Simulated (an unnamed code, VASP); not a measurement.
# BiTeBr in two plane-wave programs

Wanted: the spread between two codes on one cell, functional and k mesh. The structure shown is the end of the VASP relaxation below.

Method: plane waves, with VASP 6.6.1 beside it; single point at LDA and single point at PBEsol with D3(BJ), in the unnamed code.

## Step 1: The structure

The structure is trigonal, space group P3m1 (No. 156). Conventional cell: a = 4.214 Å, b = 4.214 Å, c = 6.266 Å, α = 90.00°, β = 90.00°, γ = 120.00°. Bi has 3 Te at 2.99 Å and 3 Br at 3.07 Å nearest. Nearest to Te lie 3 Bi at 2.99 Å. Br has 3 Bi at 3.07 Å nearest. Farther neighbours and most contacts between anions are not listed.

## Step 2: VASP: relaxation, LDA

This run makes the geometry at which the two programs are then compared.

Lines of VASP's logs that name or quote its potential files are left out.

Contents of INCAR:

```
SYSTEM = BiTeBr
PREC = Accurate
ENCUT = 450
EDIFF = 1E-06
NELM = 100
ISMEAR = 0
SIGMA = 0.03
LREAL = .FALSE.
ALGO = Normal
GGA = CA
NBANDS = 20
LORBIT = 11
LWAVE = .FALSE.
LCHARG = .FALSE.
KPAR = 2
IBRION = 2
NSW = 30
ISIF = 4
EDIFFG = -0.01
```

Contents of POSCAR:

```
BiTeBr
1.0
    4.2121883510      0.0000000000      0.0000000000
   -2.1060941755      3.6478621174      0.0000000000
    0.0000000000      0.0000000000      6.2719654861
Bi Te Br
1 1 1
Direct
    0.0000000000      0.0000000000      0.0066121310
    0.3333333333      0.6666666667      0.2814766287
    0.6666666667      0.3333333333      0.7119112402
```

Contents of KPOINTS:

```
Automatic mesh
0
Gamma
6 6 4
0 0 0
```

Potentials, in the order of the species: Bi_d, Te and Br (LDA family, release 64).

On the command line:

```
$ mpirun -np 2 vasp_std
```

Numbers of over 12 decimals in the logs are rounded to 6 here.

The program printed:

```text
[banner, memory and clock lines left out]
running    2 mpi-ranks, on    1 nodes
 distrk:  each k-point on    1 cores,    2 groups
 distr:  one band on    1 cores,    1 groups

 POSCAR found type information on POSCAR BiTeBr
 POSCAR found :  3 types and       3 ions
 LDA part: xc-table for (Slater(with rela. corr.)+CA(PZ))
 , standard interpolation
 POSCAR, INCAR and KPOINTS ok, starting setup
 FFT: planning ... GRIDC
 FFT: planning ... GRID_SOFT
 FFT: planning ... GRID
 WAVECAR not read
 entering main loop
       N       E                     dE             d eps       ncg     rms          rms(c)
DAV:   1     0.217829350807E+03    0.21783E+03   -0.12060E+04   960   0.119E+03
DAV:   2     0.821519125939E+01   -0.20961E+03   -0.20203E+03  1120   0.307E+02
DAV:   3    -0.114944308183E+02   -0.19710E+02   -0.19168E+02  1216   0.103E+02
DAV:   4    -0.120915676586E+02   -0.59714E+00   -0.59651E+00  1112   0.210E+01
DAV:   5    -0.121147317992E+02   -0.23164E-01   -0.23163E-01  1392   0.405E+00    0.613E+00
DAV:   6    -0.118639134603E+02    0.25082E+00   -0.75054E-01  1152   0.503E+00    0.422E+00
DAV:   7    -0.118564787883E+02    0.74347E-02   -0.19079E-01  1144   0.202E+00    0.135E+00
DAV:   8    -0.118534066333E+02    0.30722E-02   -0.16830E-02  1104   0.863E-01    0.455E-01
DAV:   9    -0.118533897912E+02    0.16842E-04   -0.28432E-03  1112   0.331E-01    0.986E-02
DAV:  10    -0.118533607238E+02    0.29067E-04   -0.18768E-04  1300   0.817E-02    0.564E-02
DAV:  11    -0.118533690866E+02   -0.83628E-05   -0.50734E-05  1148   0.346E-02    0.194E-02
DAV:  12    -0.118533683154E+02    0.77123E-06   -0.39385E-06  1076   0.123E-02
   1 F= -.11853368E+02 E0= -.11853368E+02  d E =-.118534E+02
[...]
2 F= -.11854236E+02 E0= -.11854236E+02  d E =-.867786E-03
[...]
3 F= -.11854429E+02 E0= -.11854429E+02  d E =-.106069E-02
[...]
4 F= -.11854708E+02 E0= -.11854708E+02  d E =-.279281E-03
 trial-energy change:   -0.000279  1 .order   -0.000282   -0.000333   -0.000231
 step:   3.7377(harm=  3.7377)  dis= 0.00662  next Energy=   -11.854972 (dE=-0.543E-03)
 bond charge predicted
       N       E                     dE             d eps       ncg     rms          rms(c)
DAV:   1    -0.118543295274E+02    0.37936E-03   -0.27212E-01  1016   0.297E+00    0.171E-01
DAV:   2    -0.118550404894E+02   -0.71096E-03   -0.10530E-02  1072   0.828E-01    0.732E-02
DAV:   3    -0.118549998632E+02    0.40626E-04   -0.48416E-04  1360   0.174E-01    0.501E-02
DAV:   4    -0.118549680965E+02    0.31767E-04   -0.56663E-05  1124   0.751E-02    0.188E-02
DAV:   5    -0.118549653757E+02    0.27208E-05   -0.16380E-05  1312   0.354E-02    0.533E-03
DAV:   6    -0.118549653967E+02   -0.21011E-07   -0.15257E-06   704   0.950E-03
   5 F= -.11854965E+02 E0= -.11854965E+02  d E =-.536386E-03
 curvature:  -2.31 expect dE=-0.384E-04 dE for cont linesearch -0.199E-09
 trial: gam= 0.06066 g(F)=  0.180E-05 g(S)=  0.148E-04 ort = 0.176E-06 (trialstep = 0.167E+01)
 search vector abs. value=  0.180E-04
 reached required accuracy - stopping structural energy minimisation
```

Parts of OUTCAR (step 2):

```text
ion  position               nearest neighbor table
   1  0.000  0.000  0.007-   2 2.98   2 2.98   2 2.98   3 3.05   3 3.05   3 3.05
   2  0.333  0.667  0.281-   1 2.98   1 2.98   1 2.98
   3  0.667  0.333  0.712-   1 3.05   1 3.05   1 3.05

  LATTYP: Found a hexagonal cell.
 ALAT       =     4.2121883510
 C/A-ratio  =     1.4890040434

 Subroutine GETGRP returns: Found  6 space group operations
 (whereof  6 operations were pure point group operations)

The static configuration has the point symmetry C_3v.

 Found     24 irreducible k-points:

   k-points           NKPTS =     24   k-points in BZ     NKDIM =     24   number of bands    NBANDS=     20

   dimension x,y,z NGX =    30 NGY =   30 NGZ =   48
   dimension x,y,z NGXF=    60 NGYF=   60 NGZF=   96

   ENCUT  =  450.0 eV  33.07 Ry    5.75 a.u.   7.29  7.29 10.85*2*pi/ulx,y,z

   NELECT =      28.0000    total number of electrons

 k-points in reciprocal lattice and weights: Automatic mesh
   0.00000000  0.00000000  0.00000000       0.007
   0.16666667 -0.00000000  0.00000000       0.042
   0.33333333 -0.00000000  0.00000000       0.042
   0.50000000 -0.00000000  0.00000000       0.021
   0.16666667  0.16666667  0.00000000       0.042
   0.33333333  0.16666667  0.00000000       0.083
   0.33333333  0.33333333  0.00000000       0.014
   0.00000000  0.00000000  0.25000000       0.014
   0.16666667 -0.00000000  0.25000000       0.042
[...]
0.33333333  0.16666667  0.50000000       0.083
   0.33333333  0.33333333  0.50000000       0.014

 average (electrostatic) potential at core
       1-106.4140       2 -90.1791       3 -66.8197

 E-fermi :   4.7605

 k-point     1 :       0.0000    0.0000    0.0000
  band No.  band energies     occupation
    ...
     10       2.2921      2.00000
     11       2.2921      2.00000
     12       3.4296      2.00000
     13       3.6207      2.00000
     14       3.6207      2.00000
     15       6.0824      0.00000
     16       6.7961      0.00000
     17       6.7961      0.00000
     18      10.8645      0.00000
     19      11.3387      0.00000
    ...

 k-point     2 :       0.1667   -0.0000    0.0000
  band No.  band energies     occupation
    ...
     10       1.7428      2.00000
     11       1.9540      2.00000
     12       3.5756      2.00000
     13       3.5939      2.00000
     14       4.0279      2.00000
     15       6.1201      0.00000
     16       6.9159      0.00000
     17       6.9767      0.00000
     18      10.0718      0.00000
     19      11.0660      0.00000
    ...

 k-point     3 :       0.3333   -0.0000    0.0000
  band No.  band energies     occupation
    ...
     10       0.8752      2.00000
     11       1.4369      2.00000
     12       2.5353      2.00000
     13       3.4716      2.00000
     14       3.9962      2.00000
     15       6.0995      0.00000
     16       7.0930      0.00000
     17       7.9759      0.00000
     18       8.9743      0.00000
     19      11.8120      0.00000
    ...

  Total        0.2865455      0.2865455      0.2493817      0.0000000      0.0000000      0.0000000
  in kB        4.7638082      4.7638082      4.1459618      0.0000000      0.0000000      0.0000000
  external PRESSURE =       4.5578594 kB  Pullay stress =       0.0000000 kB

  energy-cutoff  :      450.00
  volume of cell :       96.37
      direct lattice vectors                 reciprocal lattice vectors
     4.214350151  0.000000000  0.000000000     0.237284507  0.136996274  0.000000000
    -2.107175076  3.649734292  0.000000000    -0.000000000  0.273992549  0.000000000
     0.000000000 -0.000000000  6.265532580     0.000000000 -0.000000000  0.159603352

 POSITION                                       TOTAL-FORCE (eV/Angst)
 -----------------------------------------------------------------------------------
     -0.00000     -0.00000      0.04271        -0.000000      0.000000     -0.004947
     -0.00000      2.43316      1.78018         0.000000     -0.000000      0.001912
      2.10718      1.21658      4.44265        -0.000000     -0.000000      0.003035
 -----------------------------------------------------------------------------------
    total drift:                                0.000000      0.000000     -0.000206

  FREE ENERGIE OF THE ION-ELECTRON SYSTEM (eV)
  ---------------------------------------------------
  free  energy   TOTEN  =       -11.8549653967 eV

  energy  without entropy=      -11.8549653967  energy(sigma->0) =      -11.85496540

 reached required accuracy - stopping structural energy minimisation

 total charge
# of ion       s       p       d       tot
------------------------------------------
    1        1.618   1.121   9.954  12.694
    2        1.413   1.930   0.029   3.371
    3        1.625   3.190   0.016   4.831
--------------------------------------------------
tot          4.657   6.241   9.998  20.895

[... 3 further parts left out ...]
```

CONTCAR:

```
BiTeBr
   1.00000000000000
     4.2143501514596711    0.0000000000000000    0.0000000000000000
    -2.1071750757298355    3.6497342915082394    0.0000000000000000
     0.0000000000000000   -0.0000000000000000    6.2655325795787711
  Bi              Te              Br
     1     1     1
Direct
     0.0000000000000000    0.0000000000000000    0.0068162240446200
     0.3333333332999970    0.6666666667000030    0.2841222564917714
     0.6666666667000030    0.3333333332999970    0.7090615193636067
```

## Step 3: unnamed code: single point, LDA, volume scaled by 0.985

The unnamed code runs on its default PAW (the set named soft_2) files.

The same cell, functional (in two slightly different forms), mesh and smearing now go to the unnamed code, which takes its cutoff from its data sets.

Contents of input.yaml:

```yaml
crystal:
  lattice:
    - [4.21435015, 0.0, 0.0]
    - [-2.10717508, 3.64973429, 0.0]
    - [0.0, 0.0, 6.26553258]
  atoms:
    - { symbol: Bi, position: [0.0, 0.0, 0.00681622] }
    - { symbol: Te, position: [0.33333333, 0.66666667, 0.28412226] }
    - { symbol: Br, position: [0.66666667, 0.33333333, 0.70906152] }
hamiltonian:
  xc: lda
  pseudopotentials: { kind: paw }
kpoints:
  mp_grid: { grid: [6, 6, 4] }
scf:
  occupations: { method: gaussian, width: 0.03 }
  n_extra_bands: 4
output:
  forces: true
  stress: true
  eigenvalues: true
```

On the command line:

```
$ dft run input.yaml --threads 2 --pin off --max-ram 4608MiB --backend cpu --events-out ev --progress --plain --runs-dir out
```

The program printed:

```text
scf.n_extra_bands = 4 over 19 filled bands (N_el = 38.0): the run solves 23 bands
Engine: dft, aarch64-unknown-linux-gnu
Pseudopotentials: kind: paw
Pseudopotential: Bi, paw, valence charge 15, recommended cutoff 420 eV (normal), Bi.paw
Pseudopotential: Te, paw, valence charge 16, recommended cutoff 420 eV (normal), Te.paw
Pseudopotential: Br, paw, valence charge 7, recommended cutoff 420 eV (normal), Br.paw
Functional definition: SPW92
  exchange = slater_x
  correlation = pw_c
Crystal: 3 atoms, lattice volume = 96.372 Å³
Basis set: ecut = 420 eV, 1863 PW (Γ)
Bands: 23, of which v1, the nominal top of the filled ones, is band 19 counted from 1 (18 counted from 0)
Symmetry: 6 space group operations
Space group: P3m1 (ITA 156), of the structure as read, at distance tolerance 4.6e-5 Å
k-points: 24 of 144 (time reversal used)
Non-local potential: Bi, projectors of the file, l = 0: 2, l = 1: 2, l = 2: 2, l = 3: 2
Non-local potential: Te, projectors of the file, l = 0: 2, l = 1: 2, l = 2: 2, l = 3: 2
Non-local potential: Br, projectors of the file, l = 0: 2, l = 1: 2, l = 2: 2
PAW form: soft (Blöchl's): semilocal exchange-correlation on the pseudo side does not see the compensation charge
PAW frozen core: Bi, regenerated for the run's functional, and the local potential with it (the file was generated under x = pbe(κ = 0.804, μ = 0.219515), c = pbe(β = 0.066725))
PAW frozen core: Te, regenerated for the run's functional, and the local potential with it (the file was generated under x = pbe(κ = 0.804, μ = 0.219515), c = pbe(β = 0.066725))
PAW frozen core: Br, regenerated for the run's functional, and the local potential with it (the file was generated under x = pbe(κ = 0.804, μ = 0.219515), c = pbe(β = 0.066725))
PAW one-centre angular grid: Bi, 590 points (default); XC on 64 Gauss nodes
PAW one-centre angular grid: Te, 590 points (default); XC on 64 Gauss nodes
PAW one-centre angular grid: Br, 110 points (default); XC on 64 Gauss nodes
Initial density: superposition of atomic densities (neutral atoms: chi_scale 0, normalization atom), corrected by the library's trained network
Initial wavefunctions: pseudopotential atomic-orbital guess
Functional: x = slater, c = lda
SCF iter   1: F=—  HF=-21608.270910 eV  |F-HF|=—  |Δ(HF+E_count)|=         —  Δρ=3.83e-3  dr2=8.98e-3  ethr=1.77e-3  ⟨swp⟩=7.5  Hψ=2926  notcnv=0
preconditioner: auto → Resta (q_TF=auto, 2.336 Å⁻¹)  ε∞=4.2  [insulator: Δε(μ)=0.865 eV  Ē_g=8.982 eV  σ=0.030 eV  W_gap=1.00  n_scr=22 (ndim 8)  ℏωp=16.0 eV  f_vac=0.027  D(μ)=0.00/eV (n_scr^D=0)  ε∞_Penn≈4.2]
SCF iter   2: F=—  HF=-21608.267250 eV  |F-HF|=—  |Δ(HF+E_count)|=   3.66e-3  Δρ=2.15e-3  dr2=2.36e-3  ethr=2.36e-5  ⟨swp⟩=2.1  Hψ=1102  notcnv=0
SCF iter   3: F=—  HF=-21608.266808 eV  |F-HF|=—  |Δ(HF+E_count)|=   4.42e-4  Δρ=4.04e-4  dr2=2.47e-4  ethr=6.22e-6  ⟨swp⟩=2.4  Hψ=1018  notcnv=0
SCF iter   4: F=—  HF=-21608.266760 eV  |F-HF|=—  |Δ(HF+E_count)|=   4.84e-5  Δρ=1.24e-4  dr2=2.08e-5  ethr=6.51e-7  ⟨swp⟩=2.3  Hψ=804  notcnv=0
SCF iter   5: F=—  HF=-21608.266768 eV  |F-HF|=—  |Δ(HF+E_count)|=   8.29e-6  Δρ=3.12e-5  dr2=1.36e-6  ethr=5.47e-8  ⟨swp⟩=2.0  Hψ=1008  notcnv=0
SCF iter   6: F=—  HF=-21608.266768 eV  |F-HF|=—  |Δ(HF+E_count)|=   5.30e-8  Δρ=1.42e-5  dr2=2.92e-7  ethr=3.57e-9  ⟨swp⟩=2.0  Hψ=1008  notcnv=0
SCF iter   7: F=-21608.266768 eV  HF=-21608.266768 eV  |F-HF|=3.70e-9  |Δ(HF+E_count)|=   4.78e-8  Δρ=3.29e-6  dr2=1.49e-8  ethr=2.63e-10  ⟨swp⟩=6.6  Hψ=2581  notcnv=0
SCF 1 converged in 7 iterations: F = -21608.266768 eV  dr2 = 1.49e-8
  greatest PAW one-centre occupation: 0.999 electrons in one spin orbital (limit 2), on the Te atom at site 1 (counted from 0), in its partial waves of l = 2
SCF converged after 7 iterations
Free energy (F): -21608.266768 eV
Harris-Foulkes:  -21608.266768 eV  (|F-HF|=3.70e-9)
Internal energy: -21608.266768 eV  (E = F + TS)
E sigma→0 (E₀):  -21608.266768 eV
Fermi energy:    7.727480 eV
--- Per-component energies (eV) ---
  E_band       = -414.612865
  E_kinetic    = 618.471597
  E_local      = -3401.410133  (includes V_loc(G=0)·N_el)
  E_nonlocal   = 332.381285
  E_hartree    = 1537.306705
  E_xc         = -536.480910
  E_vxc        = -355.396490  (∫ρ·V_xc dr)
  E_paw        = -17023.051310  (= ΣΔE_a)
  E_vpaw       = -683.272886  (= ΣTr[D̂ρ^β])
  E_aug_tail   = -0.000735  (compensation charges beyond the density's cutoff)
  E_ewald      = -3136.363554
  E_core_change = 0.880288  (= ΣΔE_core)
  E_smearing   = -0.000000  (= −TS)
  E_closure    = 0.000000  (closes the sum)
  Σ components = -21608.266768   (vs F -21608.266768, Δ=0.00e0)
--- Forces (eV/Å), atoms counted from 1 ---
  atom   1  Bi    -0.00000000     0.00000000     0.03041814
  atom   2  Te     0.00000000     0.00000000    -0.04417898
  atom   3  Br     0.00000000     0.00000000     0.01375999
  max |Σ_I F_I| component: 8.45e-7 eV/Å
--- Stress (GPa, compression-positive) ---
        0.337757      -0.000000       0.000000
       -0.000000       0.337757      -0.000000
        0.000000      -0.000000       0.244178
  P = ⅓ Tr σ = 0.3066 GPa (3.066 kbar)
--- Band table (eV; the first three rows and the last of 24) ---
  k-point 0: bands = [... 15 lower, 5.0251, 6.1432, 6.3583, 6.3583, 8.8281, 9.5276, 9.5276, 13.5970]
  k-point 1: bands = [... 15 lower, 5.0022, 6.4626, 6.4626, 6.7171, 8.5683, 9.3161, 9.3161, 13.1468]
  k-point 2: bands = [... 15 lower, 4.9813, 6.5749, 6.5749, 7.2865, 8.1684, 9.1062, 9.1062, 12.7783]
  k-point 23: bands = [... 15 lower, 3.0416, 5.9245, 6.3900, 6.6891, 8.9435, 9.9106, 10.3308, 14.1693]
```

Elapsed: 3 s, on 2 threads of Arm Neoverse V1, shared host; peak memory 0.34 GiB; 5.7 s of CPU time.

In the SCF lines HF is the Harris–Foulkes energy and dr2 the Hartree energy of the density residual, in eV; the loop may stop once dr2 is under the threshold and the program's other checks hold. Hψ counts applications of the Hamiltonian.

The run ends at a pressure of 0.31 GPa, with forces up to 0.044 eV/Å.

## Step 4: Side by side

Known differences besides the potentials themselves: the two LDA forms differ slightly; the data sets hold 38 valence electrons in the unnamed code (default PAW (the set named soft_2) files) and 28 in VASP; the cutoff is 420 eV in the unnamed code and 450 eV in VASP; VASP's log shows a relativistic correction to its local exchange, the unnamed code's none. Total energies have different zeros and are not compared.

Both answers:

```tsv
quantity	unnamed code	VASP	difference
pressure (GPa)	0.31	0.46	-0.15
gap on the k mesh (eV)	0.882	0.876	+0.006
```

At this near-relaxed geometry the largest component of a force difference is 46 meV/Å. A gap on the mesh is an upper bound, since the band edges may lie between its points; neither run holds spin-orbit coupling, which can move the band edges of a compound of Bi. The unnamed code's pressure holds a Pulay correction of 0.03 GPa; VASP's holds none.

## Step 5: Other set-ups

Further runs change the set-up of one program: the unnamed code's method, potentials or start, or VASP's data sets, cutoff or form of LDA. The table gives the unnamed code less VASP for each quantity, since a change that brings one quantity closer may part another.

```tsv
run	r.m.s. force difference (meV/Å)	pressure (GPa)	gap on the k mesh (eV)
as above	20	-0.15	0.0061
cores kept as stored	20	-0.13	0.0040
The unnamed code's larger PAW set (cutoff 800 eV)	18	-0.12	0.010
norm-conserving potentials (cutoff 1120 eV)	22	-0.21	0.0044
```

Wall times of the further runs, in the table's order: the unnamed code 2.9 s, the unnamed code 10 s and the unnamed code 8.6 s, on 2 threads of Arm Neoverse V1, shared host.

## Step 6: VASP: relaxation, LDA

This run makes the geometry at which the two programs are then compared. The cell compared in this pair holds 99.31 Å³, against 96.37 Å³ for the pair before.

INCAR is that of step 2.

Contents of POSCAR:

```
BiTeBr
1.0
    4.2545247390      0.0000000000      0.0000000000
   -2.1272623695      3.6845265050      0.0000000000
    0.0000000000      0.0000000000      6.3350045391
Bi Te Br
1 1 1
Direct
    0.0000000000      0.0000000000      0.0066121310
    0.3333333333      0.6666666667      0.2814766287
    0.6666666667      0.3333333333      0.7119112402
```

KPOINTS is that of step 2.

On the command line:

```
$ mpirun -np 2 vasp_std
```

The program printed:

```text
[... set-up lines as in an earlier step ...]
 entering main loop
       N       E                     dE             d eps       ncg     rms          rms(c)
DAV:   1     0.219311972827E+03    0.21931E+03   -0.11823E+04   960   0.118E+03
DAV:   2     0.764712455658E+01   -0.21166E+03   -0.20511E+03  1076   0.314E+02
DAV:   3    -0.115105040137E+02   -0.19158E+02   -0.18906E+02  1176   0.104E+02
DAV:   4    -0.121140520769E+02   -0.60355E+00   -0.60263E+00  1136   0.215E+01
[...]
DAV:  10    -0.118540577005E+02    0.24055E-04   -0.18985E-04  1312   0.806E-02    0.643E-02
DAV:  11    -0.118540660921E+02   -0.83916E-05   -0.46587E-05  1104   0.338E-02    0.203E-02
DAV:  12    -0.118540651570E+02    0.93514E-06   -0.32856E-06   924   0.119E-02
   1 F= -.11854065E+02 E0= -.11854065E+02  d E =-.118541E+02
[...]
2 F= -.11854827E+02 E0= -.11854827E+02  d E =-.762117E-03
[...]
3 F= -.11855077E+02 E0= -.11855077E+02  d E =-.101189E-02
[...]
4 F= -.11855401E+02 E0= -.11855401E+02  d E =-.323971E-03
[...]
5 F= -.11855710E+02 E0= -.11855710E+02  d E =-.633382E-03
[...]
reached required accuracy - stopping structural energy minimisation
```

OUTCAR, selected parts (step 6):

```text
  Total       -0.2376869     -0.2376869     -0.1949699     -0.0000000      0.0000000      0.0000000
  in kB       -3.8347419     -3.8347419     -3.1455640     -0.0000000      0.0000000      0.0000000
  external PRESSURE =      -3.6050159 kB  Pullay stress =       0.0000000 kB

 POSITION                                       TOTAL-FORCE (eV/Angst)
 -----------------------------------------------------------------------------------
     -0.00000      0.00000      0.03947         0.000000      0.000000      0.007019
     -0.00000      2.45390      1.76883        -0.000000     -0.000000     -0.001895
      2.12514      1.22695      4.53939         0.000000     -0.000000     -0.005124
 -----------------------------------------------------------------------------------
    total drift:                                0.000000      0.000000      0.000691

  FREE ENERGIE OF THE ION-ELECTRON SYSTEM (eV)
  ---------------------------------------------------
  free  energy   TOTEN  =       -11.8557104275 eV

  energy  without entropy=      -11.8557104275  energy(sigma->0) =      -11.85571043

[... 2 parts as in an earlier step ...]

[... 2 further parts left out ...]
[key lines of the parts left out:]
E-fermi :   4.2804
```

(Continued in part 2 of 2.)

[Lines on the potential files, build, host, timing and source positions are cut from VASP's logs without a mark.]

[Logs are printed without paths, hosts, clocks, repeated set-up lines and the standing remarks that a program may print on its own settings, such as how far it seeks lower states.]

[Hosts, paths, dates, database ids (printed as entryN), source tags and the programs' standing remarks are cut or masked in the printed files.]
